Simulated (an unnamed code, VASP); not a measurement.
**HfS2: VASP beside the unnamed code**

Aim: how closely do two programs agree when they are given the same cell, functional and k mesh?

Calculated with the unnamed code; plane waves, with VASP 6.6.1 beside it; single point at HSE06.

### Step 1. Set-up

The structure is trigonal, space group P-3m1 (No. 164). Conventional cell: a = 3.565 Å, b = 3.565 Å, c = 5.932 Å, α = 90.00°, β = 90.00°, γ = 120.00°. Hf has 6 S at 2.49 Å nearest. Nearest to S lie 3 Hf at 2.49 Å. Farther neighbours and most contacts between anions are not listed.

Structure file:

```cif
data_structure
_symmetry_space_group_name_H-M 'P 1'
_symmetry_Int_Tables_number 1
_cell_length_a 3.5654
_cell_length_b 3.5654
_cell_length_c 5.9319
_cell_angle_alpha 90.000
_cell_angle_beta 90.000
_cell_angle_gamma 120.000
_cell_volume 65.30
loop_
_atom_site_label
_atom_site_type_symbol
_atom_site_fract_x
_atom_site_fract_y
_atom_site_fract_z
_atom_site_occupancy
Hf1 Hf 0.00000 0.00000 0.00000 1
S2 S 0.33333 0.66667 0.23605 1
S3 S 0.66667 0.33333 0.76395 1
```

### Step 2. VASP: single point, HSE06

A single point gives forces, pressure and levels at one fixed geometry, so differences don't come from the geometry; what else differs is listed under the comparison.

Lines of VASP's logs that name or quote its potential files are left out.

The run reads the wave functions of an earlier VASP run, which isn't shown here.

File INCAR:

```
SYSTEM = HfS2
PREC = Accurate
ENCUT = 340
EDIFF = 1E-06
NELM = 100
ISMEAR = 0
SIGMA = 0.05
LREAL = .FALSE.
ALGO = Normal
LHFCALC = .TRUE.
AEXX = 0.25
GGA = PE
HFSCREEN = 0.2
LASPH = .TRUE.
NBANDS = 18
PRECFOCK = Fast
LWAVE = .FALSE.
LCHARG = .FALSE.
KPAR = 4
```

File POSCAR:

```
HfS2
1.0
    3.5653644711      0.0000000000      0.0000000000
   -1.7826822356      3.0876962057      0.0000000000
    0.0000000000      0.0000000000      5.9319448761
Hf S
1 2
Direct
    0.0000000000      0.0000000000      0.0000000000
    0.3333333333      0.6666666667      0.2360479500
    0.6666666667      0.3333333333      0.7639520500
```

File KPOINTS:

```
Automatic mesh
0
Gamma
4 4 3
0 0 0
```

Potentials, in the order of the species: Hf_sv_GW and S_GW (PBE family, release 64).

Run with:

```
mpirun -np 4 vasp_std
```

Numbers of over 12 decimals in the logs are rounded to 6 here.

The program printed:

```text
[banner, memory and clock lines left out]
running    4 mpi-ranks, on    1 nodes
 distrk:  each k-point on    1 cores,    4 groups
 distr:  one band on    1 cores,    1 groups

 POSCAR found type information on POSCAR HfS
 POSCAR found :  2 types and       3 ions
 LDA part: xc-table for (Slater+PW92), standard interpolation
 found WAVECAR, reading the header
 POSCAR, INCAR and KPOINTS ok, starting setup
 FFT: planning ... GRIDC
 FFT: planning ... GRID_SOFT
 FFT: planning ... GRID
 reading WAVECAR
 the WAVECAR file was read successfully
 initial charge from wavefunction
 entering main loop
       N       E                     dE             d eps       ncg     rms          rms(c)
DAV:   1    -0.296851838295E+02   -0.29685E+02   -0.16155E+00   326   0.795E+00    0.905E+01
DAV:   2    -0.296878797688E+02   -0.26959E-02   -0.40510E-02   356   0.143E+00    0.623E+01
DAV:   3    -0.296856483656E+02    0.22314E-02   -0.12836E-02   380   0.700E-01    0.412E+01
DAV:   4    -0.296854880942E+02    0.16027E-03   -0.19639E-03   400   0.310E-01    0.276E+01
DAV:   5    -0.296853434791E+02    0.14462E-03   -0.36897E-04   394   0.131E-01    0.176E+01
DAV:   6    -0.296853363885E+02    0.70906E-05   -0.13456E-04   396   0.717E-02    0.112E+01
DAV:   7    -0.296853413095E+02   -0.49210E-05   -0.23848E-05   406   0.314E-02    0.714E+00
DAV:   8    -0.296853450551E+02   -0.37456E-05   -0.65816E-06   378   0.161E-02    0.454E+00
DAV:   9    -0.296853484869E+02   -0.34318E-05   -0.19391E-06   364   0.831E-03    0.289E+00
DAV:  10    -0.296853501096E+02   -0.16227E-05   -0.32582E-07   202   0.392E-03    0.180E+00
DAV:  11    -0.296853512636E+02   -0.11540E-05   -0.20712E-07   188   0.315E-03    0.112E+00
DAV:  12    -0.296853520638E+02   -0.80013E-06   -0.14894E-07   184   0.228E-03
   1 F= -.29685352E+02 E0= -.29685352E+02  d E =-.111741E-29
```

From OUTCAR (step 2):

```text
ion  position               nearest neighbor table
   1  0.000  0.000  0.000-   2 2.49   3 2.49   3 2.49   2 2.49   3 2.49   2 2.49
   2  0.333  0.667  0.236-   1 2.49   1 2.49   1 2.49
   3  0.667  0.333  0.764-   1 2.49   1 2.49   1 2.49

  LATTYP: Found a hexagonal cell.
 ALAT       =     3.5653644711
 C/A-ratio  =     1.6637695597

 Subroutine GETGRP returns: Found 12 space group operations
 (whereof 12 operations were pure point group operations)

The static configuration has the point symmetry D_3d.

 Found      9 irreducible k-points:

   k-points           NKPTS =      9   k-points in BZ     NKDIM =     48   number of bands    NBANDS=     18

   dimension x,y,z NGX =    24 NGY =   24 NGZ =   36
   dimension x,y,z NGXF=    48 NGYF=   48 NGZF=   72

   ENCUT  =  340.0 eV  24.99 Ry    5.00 a.u.   5.36  5.36  8.92*2*pi/ulx,y,z

   NELECT =      24.0000    total number of electrons

 k-points in reciprocal lattice and weights: Automatic mesh
   0.00000000  0.00000000  0.00000000       0.021
   0.25000000 -0.00000000  0.00000000       0.125
   0.50000000 -0.00000000  0.00000000       0.062
   0.25000000  0.25000000  0.00000000       0.125
   0.00000000  0.00000000  0.33333333       0.042
   0.25000000 -0.00000000  0.33333333       0.125
   0.00000000  0.25000000  0.33333333       0.125
   0.50000000 -0.00000000  0.33333333       0.125
   0.25000000  0.25000000  0.33333333       0.250

  exchange ACFDT corr.  =         0.00000000  see jH, gK, PRB 81, 115126

 average (electrostatic) potential at core
       1 -80.6351       2 -85.0589       3 -85.0589

 E-fermi :   4.5889

 k-point     1 :       0.0000    0.0000    0.0000
  band No.  band energies     occupation
    ...
      8       0.9107      2.00000
      9       0.9107      2.00000
     10       4.1327      2.00000
     11       4.1945      2.00000
     12       4.1946      2.00000
     13       7.1529      0.00000
     14       7.1529      0.00000
     15       7.9748      0.00000
     16      11.1135      0.00000
     17      11.1269      0.00000
    ...

 k-point     2 :       0.2500   -0.0000    0.0000
  band No.  band energies     occupation
    ...
      8       0.3884      2.00000
      9       1.1949      2.00000
     10       1.2435      2.00000
     11       3.0780      2.00000
     12       3.7889      2.00000
     13       6.7705      0.00000
     14       8.6381      0.00000
     15       8.9343      0.00000
     16      10.9614      0.00000
     17      11.2783      0.00000
    ...

 k-point     3 :       0.5000   -0.0000    0.0000
  band No.  band energies     occupation
    ...
      8       0.8376      2.00000
      9       1.2855      2.00000
     10       1.3918      2.00000
     11       2.1260      2.00000
     12       2.7544      2.00000
     13       6.3201      0.00000
     14       9.5750      0.00000
     15       9.6183      0.00000
     16      11.8836      0.00000
     17      12.0103      0.00000
    ...

  energy-cutoff  :      340.00
  volume of cell :       65.30
      direct lattice vectors                 reciprocal lattice vectors
     3.565364471  0.000000000  0.000000000     0.280476234  0.161933029  0.000000000
    -1.782682236  3.087696206  0.000000000     0.000000000  0.323866059  0.000000000
     0.000000000  0.000000000  5.931944876     0.000000000  0.000000000  0.168578775

 POSITION                                       TOTAL-FORCE (eV/Angst)
 -----------------------------------------------------------------------------------
      0.00000      0.00000      0.00000         0.000000      0.000000      0.000000
     -0.00000      2.05846      1.40022         0.000000     -0.000000      0.809218
      1.78268      1.02923      4.53172        -0.000000      0.000000     -0.809218
 -----------------------------------------------------------------------------------
    total drift:                                0.000001     -0.000000      0.000000

  FREE ENERGIE OF THE ION-ELECTRON SYSTEM (eV)
  ---------------------------------------------------
  free  energy   TOTEN  =       -29.6853520638 eV

  energy  without entropy=      -29.6853520638  energy(sigma->0) =      -29.68535206

[... 3 further parts left out ...]
```

(Continued in part 2 of 2.)

[Lines on the potential files, build, host, timing and source positions are cut from VASP's logs without a mark.]

[Logs are printed without paths, hosts, clocks, repeated set-up lines and the standing remarks that a program may print on its own settings, such as how far it seeks lower states.]

[Hosts, paths, dates, database ids (printed as entryN), source tags and the programs' standing remarks are cut or masked in the printed files.]
